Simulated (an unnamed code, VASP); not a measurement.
## LuCrO4: VASP beside the unnamed code

Aim: how closely do two programs agree when they are given the same cell, functional and k mesh?

Main program and level: unnamed code; plane waves, with VASP 6.6.1 beside it; single point at PBEsol and single point at PBEsol, DFT+U.

In doubt: warnings of the run leave room for a lower electronic state, so energies may not be the lowest and differences between runs may mislead.

## Step 1: Starting point

It takes space group I4_1/amd (No. 141, tetragonal). The conventional cell has a = 7.019 Å, b = 7.019 Å, c = 6.190 Å, α = 90.00°, β = 90.00°, γ = 90.00°. Lu has 8 O at 2.30 to 2.41 Å nearest. Nearest to Cr lie 4 O at 1.64 Å. O has 1 Cr at 1.64 Å and 2 Lu at 2.30 to 2.41 Å nearest. Farther neighbours and most contacts between anions are not listed.

Coordinates:

```xyz
12
Lattice="-3.5093 3.5093 3.0950 3.5093 -3.5093 3.0950 3.5093 3.5093 -3.0950" Properties=species:S:1:pos:R:3 pbc="T T T"
Lu    0.0000    3.5093    1.5475
Lu    0.0000    0.0000    0.0000
Cr    3.5093    0.0000    1.5475
Cr    0.0000    0.0000    3.0950
O     1.2633    0.0000    4.1411
O     3.5093    1.2633    2.5936
O     2.2460    3.5093    1.0461
O     3.5093   -1.2633    2.5936
O     4.7726    0.0000    0.5014
O     3.5093    2.2460   -1.0461
O     2.2460    0.0000    0.5014
O     0.0000    1.2633    2.0489
```

## Step 2: VASP: single point, PBEsol

With cell and atoms fixed, the geometry can't cause a difference; cores, projectors, grids and the points listed under the comparison can.

Lines of VASP's logs that name or quote its potential files are left out.

INCAR reads:

```
SYSTEM = LuCrO4
PREC = Normal
ENCUT = 480
EDIFF = 1E-06
NELM = 150
ISMEAR = 0
SIGMA = 0.05
LREAL = .FALSE.
ALGO = Normal
GGA = PS
NBANDS = 66
ISPIN = 2
MAGMOM = 0 0 3 -3 0 0 0 0 0 0 0 0
LASPH = .TRUE.
LMAXMIX = 4
LORBIT = 11
LWAVE = .FALSE.
LCHARG = .FALSE.
KPAR = 2
AMIX = 0.2
BMIX = 1E-04
AMIX_MAG = 0.8
BMIX_MAG = 1E-04
NEDOS = 1200
```

POSCAR reads:

```
LuCrO4
1.0
   -3.5093000000      3.5093000000      3.0950000000
    3.5093000000     -3.5093000000      3.0950000000
    3.5093000000      3.5093000000     -3.0950000000
Lu Cr O
2 2 8
Direct
    0.7500000000      0.2500000000      0.5000000000
    0.0000000000      0.0000000000      0.0000000000
    0.2500000000      0.7500000000      0.5000000000
    0.5000000000      0.5000000000      0.0000000000
    0.6690000000      0.8490000000      0.1800000000
    0.5990000000      0.9190000000      0.6800000000
    0.6690000000      0.4890000000      0.8200000000
    0.2390000000      0.9190000000      0.3200000000
    0.0810000000      0.7610000000      0.6800000000
    0.1510000000      0.3310000000      0.8200000000
    0.0810000000      0.4010000000      0.3200000000
    0.5110000000      0.3310000000      0.1800000000
```

KPOINTS reads:

```
Automatic mesh
0
Gamma
4 4 4
0 0 0
```

The projector-augmented-wave data sets are Lu, Cr and O (PBE family, release 64).

Run with:

```console
$ mpirun -np 2 vasp_std
```

Numbers of over 12 decimals in the logs are rounded to 6 here.

The program printed:

```text
[banner, memory and clock lines left out]
running    2 mpi-ranks, on    1 nodes
 distrk:  each k-point on    1 cores,    2 groups
 distr:  one band on    1 cores,    1 groups

 POSCAR found type information on POSCAR LuCrO
 POSCAR found :  3 types and      12 ions
|                                                                             |
|               ----> ADVICE to this user running VASP <----                  |
|                                                                             |
|     You enforced a specific xc type in the INCAR file but a different       |
|     [... a line on the potential file left out ...]
|     I HOPE YOU KNOW WHAT YOU ARE DOING!                                     |
|                                                                             |

 LDA part: xc-table for (Slater+PW92), standard interpolation
 POSCAR, INCAR and KPOINTS ok, starting setup
 FFT: planning ... GRIDC
 FFT: planning ... GRID_SOFT
 FFT: planning ... GRID
 WAVECAR not read
 entering main loop
       N       E                     dE             d eps       ncg     rms          rms(c)
DAV:   1     0.139198655608E+04    0.13920E+04   -0.41824E+04  5368   0.468E+03
DAV:   2     0.267910233629E+03   -0.11241E+04   -0.10445E+04  4344   0.889E+02
DAV:   3    -0.740249216138E+02   -0.34194E+03   -0.32403E+03  3920   0.290E+02
DAV:   4    -0.120659804598E+03   -0.46635E+02   -0.45948E+02  4424   0.108E+02
DAV:   5    -0.124172785429E+03   -0.35130E+01   -0.34902E+01  5642   0.292E+01    0.827E+01
DAV:   6    -0.102301689531E+03    0.21871E+02   -0.49369E+01  5924   0.633E+01    0.322E+01
DAV:   7    -0.102113923864E+03    0.18777E+00   -0.15989E+01  5966   0.501E+01    0.310E+01
DAV:   8    -0.101984122671E+03    0.12980E+00   -0.48546E+00  6288   0.270E+01    0.152E+01
DAV:   9    -0.102174447101E+03   -0.19032E+00   -0.19181E+00  5672   0.268E+01    0.938E+00
DAV:  10    -0.101837186202E+03    0.33726E+00   -0.55743E-01  5480   0.114E+01    0.312E+00
DAV:  11    -0.101831738989E+03    0.54472E-02   -0.89892E-02  4776   0.350E+00    0.184E+00
DAV:  12    -0.101833007337E+03   -0.12683E-02   -0.34533E-02  5960   0.147E+00    0.134E+00
DAV:  13    -0.101839684810E+03   -0.66775E-02   -0.12474E-02  5160   0.137E+00    0.768E-01
DAV:  14    -0.101839882671E+03   -0.19786E-03   -0.22270E-03  5040   0.387E-01    0.269E-01
DAV:  15    -0.101839867809E+03    0.14862E-04   -0.63605E-04  5592   0.501E-01    0.151E-01
DAV:  16    -0.101839847670E+03    0.20140E-04   -0.36003E-04  6408   0.389E-01    0.988E-02
DAV:  17    -0.101839833763E+03    0.13907E-04   -0.21842E-04  5184   0.134E-01    0.581E-02
DAV:  18    -0.101839837428E+03   -0.36654E-05   -0.39911E-05  5352   0.114E-01    0.760E-03
DAV:  19    -0.101839839090E+03   -0.16622E-05   -0.10785E-05  4608   0.202E-02    0.153E-02
DAV:  20    -0.101839838670E+03    0.42001E-06   -0.90816E-07  2192   0.199E-02
   1 F= -.10183984E+03 E0= -.10183500E+03  d E =-.967069E-02  mag=    -0.0000
```

From OUTCAR (step 2):

```text
ion  position               nearest neighbor table
   1  0.750  0.250  0.500-   5 2.30   7 2.30  10 2.30  12 2.30   9 2.41   8 2.41   6 2.41  11 2.41
                             3 3.10   3 3.10
   2  0.000  0.000  0.000-   6 2.30   8 2.30   9 2.30  11 2.30  12 2.41   7 2.41   5 2.41  10 2.41
                             4 3.10   4 3.10
   3  0.250  0.750  0.500-   6 1.64   8 1.64   9 1.64  11 1.64   1 3.10   1 3.10
   4  0.500  0.500  0.000-   5 1.64   7 1.64  10 1.64  12 1.64   2 3.10   2 3.10
   5  0.669  0.849  0.180-   4 1.64   1 2.30   2 2.41
   6  0.599  0.919  0.680-   3 1.64   2 2.30   1 2.41
   7  0.669  0.489  0.820-   4 1.64   1 2.30   2 2.41
   8  0.239  0.919  0.320-   3 1.64   2 2.30   1 2.41
   9  0.081  0.761  0.680-   3 1.64   2 2.30   1 2.41
  10  0.151  0.331  0.820-   4 1.64   1 2.30   2 2.41
  11  0.081  0.401  0.320-   3 1.64   2 2.30   1 2.41
  12  0.511  0.331  0.180-   4 1.64   1 2.30   2 2.41

  LATTYP: Found a body centered tetragonal cell.
 ALAT       =     7.0186000000
 C/A-ratio  =     0.8819422677

 Subroutine GETGRP returns: Found 16 space group operations
 (whereof  8 operations were pure point group operations)

The static configuration has the point symmetry D_2d.
 The point group associated with its full space group is D_4h.

 Found     13 irreducible k-points:

   k-points           NKPTS =     13   k-points in BZ     NKDIM =     13   number of bands    NBANDS=     66

   dimension x,y,z NGX =    32 NGY =   32 NGZ =   32
   dimension x,y,z NGXF=    64 NGYF=   64 NGZF=   64

   ENCUT  =  480.0 eV  35.28 Ry    5.94 a.u.  10.45 10.45 10.45*2*pi/ulx,y,z

   NELECT =     110.0000    total number of electrons

 k-points in reciprocal lattice and weights: Automatic mesh
   0.00000000  0.00000000  0.00000000       0.016
   0.25000000  0.00000000  0.00000000       0.125
   0.50000000  0.00000000  0.00000000       0.062
   0.25000000  0.25000000  0.00000000       0.125
   0.50000000  0.25000000  0.00000000       0.250
  -0.25000000  0.25000000  0.00000000       0.062
   0.50000000  0.50000000  0.00000000       0.031
   0.25000000  0.25000000  0.25000000       0.031
  -0.25000000  0.25000000  0.25000000       0.062
   0.50000000  0.50000000  0.25000000       0.062
  -0.25000000  0.50000000  0.25000000       0.125
  -0.25000000 -0.25000000  0.25000000       0.031
   0.50000000  0.50000000  0.50000000       0.016

 average (electrostatic) potential at core
       1 -34.1380       2 -34.1380       3 -47.5167       4 -47.5167       5 -73.2021
       6 -73.2021       7 -73.2021       8 -73.2021       9 -73.2021      10 -73.2021
      11 -73.2021      12 -73.2021

 E-fermi :   3.3545

 spin component 1
 k-point     1 :       0.0000    0.0000    0.0000
  band No.  band energies     occupation
    ...
     52       0.0683      1.00000
     53       0.0683      1.00000
     54       0.3343      1.00000
     55       2.7318      1.00000
     56       3.2012      0.99999
     57       4.0320      0.00000
     58       4.2423      0.00000
     59       4.3873      0.00000
     60       5.4068      0.00000
     61       5.6028      0.00000
    ...

 k-point     2 :       0.2500    0.0000    0.0000
  band No.  band energies     occupation
    ...
     52       0.0192      1.00000
     53       0.1293      1.00000
     54       0.2861      1.00000
     55       3.0871      1.00000
     56       3.3116      0.88758
     57       4.0265      0.00000
     58       4.3519      0.00000
     59       4.5406      0.00000
     60       5.0417      0.00000
     61       5.4428      0.00000
    ...

 k-point     3 :       0.5000    0.0000    0.0000
  band No.  band energies     occupation
    ...
     50      -0.5862      1.00000
     51      -0.3927      1.00000
     52      -0.3846      1.00000
     53       0.1866      1.00000
     54       0.1972      1.00000
     55       3.4227      0.02693
     56       3.4294      0.01703
     57       4.0438      0.00000
     58       4.3669      0.00000
     59       4.5025      0.00000
    ...

 k-point     4 :       0.2500    0.2500    0.0000
  band No.  band energies     occupation
    ...
     50      -0.7482      1.00000
     51      -0.3419      1.00000
     52      -0.0280      1.00000
     53      -0.0025      1.00000
     54       0.1843      1.00000
     55       3.4247      0.02344
     56       3.4368      0.00994
     57       4.0321      0.00000
     58       4.3711      0.00000
     59       4.5156      0.00000
    ...

 k-point     5 :       0.5000    0.2500    0.0000
  band No.  band energies     occupation
    ...
     51      -0.3106      1.00000
     52      -0.1033      1.00000
     53      -0.0735      1.00000
     54       0.1276      1.00000
     55       3.3058      0.91558
     56       3.4116      0.05298
     57       4.0633      0.00000
     58       4.3188      0.00000
     59       4.5151      0.00000
     60       4.8458      0.00000
    ...

 k-point     6 :      -0.2500    0.2500    0.0000
  band No.  band energies     occupation
    ...
     52      -0.0467      1.00000
     53       0.0359      1.00000
     54       0.2296      1.00000
     55       3.0052      1.00000
     56       3.2159      0.99996
     57       4.0789      0.00000
     58       4.3034      0.00000
     59       4.3569      0.00000
     60       5.2594      0.00000
     61       5.2618      0.00000
    ...

  Total        7.1271724      7.1271724      8.9312527      0.0000000      0.0000000      0.0000000
  in kB       74.8973084     74.8973084     93.8558442      0.0000000      0.0000000      0.0000000
  external PRESSURE =      81.2168203 kB  Pullay stress =       0.0000000 kB

  energy-cutoff  :      480.00
  volume of cell :      152.46
      direct lattice vectors                 reciprocal lattice vectors
    -3.509300000  3.509300000  3.095000000     0.000000000  0.142478557  0.161550889
     3.509300000 -3.509300000  3.095000000     0.142478557  0.000000000  0.161550889
     3.509300000  3.509300000 -3.095000000     0.142478557  0.142478557  0.000000000

 POSITION                                       TOTAL-FORCE (eV/Angst)
 -----------------------------------------------------------------------------------
     -0.00000      3.50930      1.54750        -0.000000      0.000000      0.000000
      0.00000      0.00000      0.00000        -0.000000     -0.000000      0.000000
      3.50930     -0.00000      1.54750        -0.000000     -0.000000      0.000000
      0.00000      0.00000      3.09500        -0.000000      0.000000      0.000000
      1.26335      0.00000      4.14111         2.648358      0.000000      2.167117
      3.50930      1.26335      2.59361         0.000000      2.648358      2.167117
      2.24595      3.50930      1.04611        -2.648358     -0.000000      2.167117
      3.50930     -1.26335      2.59361        -0.000000     -2.648358      2.167117
      4.77265      0.00000      0.50139         2.648358      0.000000     -2.167117
      3.50930      2.24595     -1.04611        -0.000000     -2.648358     -2.167117
      2.24595      0.00000      0.50139        -2.648358     -0.000000     -2.167117
      0.00000      1.26335      2.04889         0.000000      2.648358     -2.167117
 -----------------------------------------------------------------------------------
    total drift:                               -0.000000     -0.000000      0.000000

  FREE ENERGIE OF THE ION-ELECTRON SYSTEM (eV)
  ---------------------------------------------------
  free  energy   TOTEN  =      -101.8398386704 eV

  energy  without entropy=     -101.8301679762  energy(sigma->0) =     -101.83500332

 total charge
# of ion       s       p       d       f       tot
--------------------------------------------------
    1        2.179   6.096   0.748  14.114  23.137
    2        2.179   6.096   0.748  14.114  23.137
    3        0.767   1.306   5.155   0.000   7.228
    4        0.767   1.306   5.155   0.000   7.228
    5        1.574   3.459   0.000   0.000   5.033
    6        1.574   3.459   0.000   0.000   5.033
    7        1.574   3.459   0.000   0.000   5.033
    8        1.574   3.459   0.000   0.000   5.033
    9        1.574   3.459   0.000   0.000   5.033
   10        1.574   3.459   0.000   0.000   5.033
   11        1.574   3.459   0.000   0.000   5.033
   12        1.574   3.459   0.000   0.000   5.033
--------------------------------------------------
tot         18.482  42.479  11.805  28.228 100.995

 magnetization (x)
# of ion       s       p       d       f       tot
--------------------------------------------------
    1        0.007  -0.000  -0.008   0.000  -0.000
    2       -0.007   0.000   0.008  -0.000   0.000
    3        0.005   0.002   0.710   0.000   0.717
    4       -0.005  -0.002  -0.710   0.000  -0.717
    5        0.001  -0.007   0.000   0.000  -0.007
    6       -0.001   0.007   0.000   0.000   0.007
    7        0.001  -0.007   0.000   0.000  -0.007
    8       -0.001   0.007   0.000   0.000   0.007
    9       -0.001   0.007   0.000   0.000   0.007
   10        0.001  -0.007   0.000   0.000  -0.007
   11       -0.001   0.007   0.000   0.000   0.007
   12        0.001  -0.007   0.000   0.000  -0.007
--------------------------------------------------
tot          0.000   0.000  -0.000   0.000  -0.000

[... 1 further part left out ...]
```

The magnetic state follows from one typed start and may not be the lowest. The k-mesh is coarse for a metal. Oxides and halides of Cr are often magnetic insulators, and a metal at this level, without U or exact exchange, may be an artefact. The data set Cr keeps the semicore shell frozen, which is cheaper and a little less accurate.

(Continued in part 2 of 3.)

[Lines on the potential files, build, host, timing and source positions are cut from VASP's logs without a mark.]

[Logs are printed without paths, hosts, clocks, repeated set-up lines and the standing remarks that a program may print on its own settings, such as how far it seeks lower states.]

[Hosts, paths, dates, database ids (printed as entryN), source tags and the programs' standing remarks are cut or masked in the printed files.]
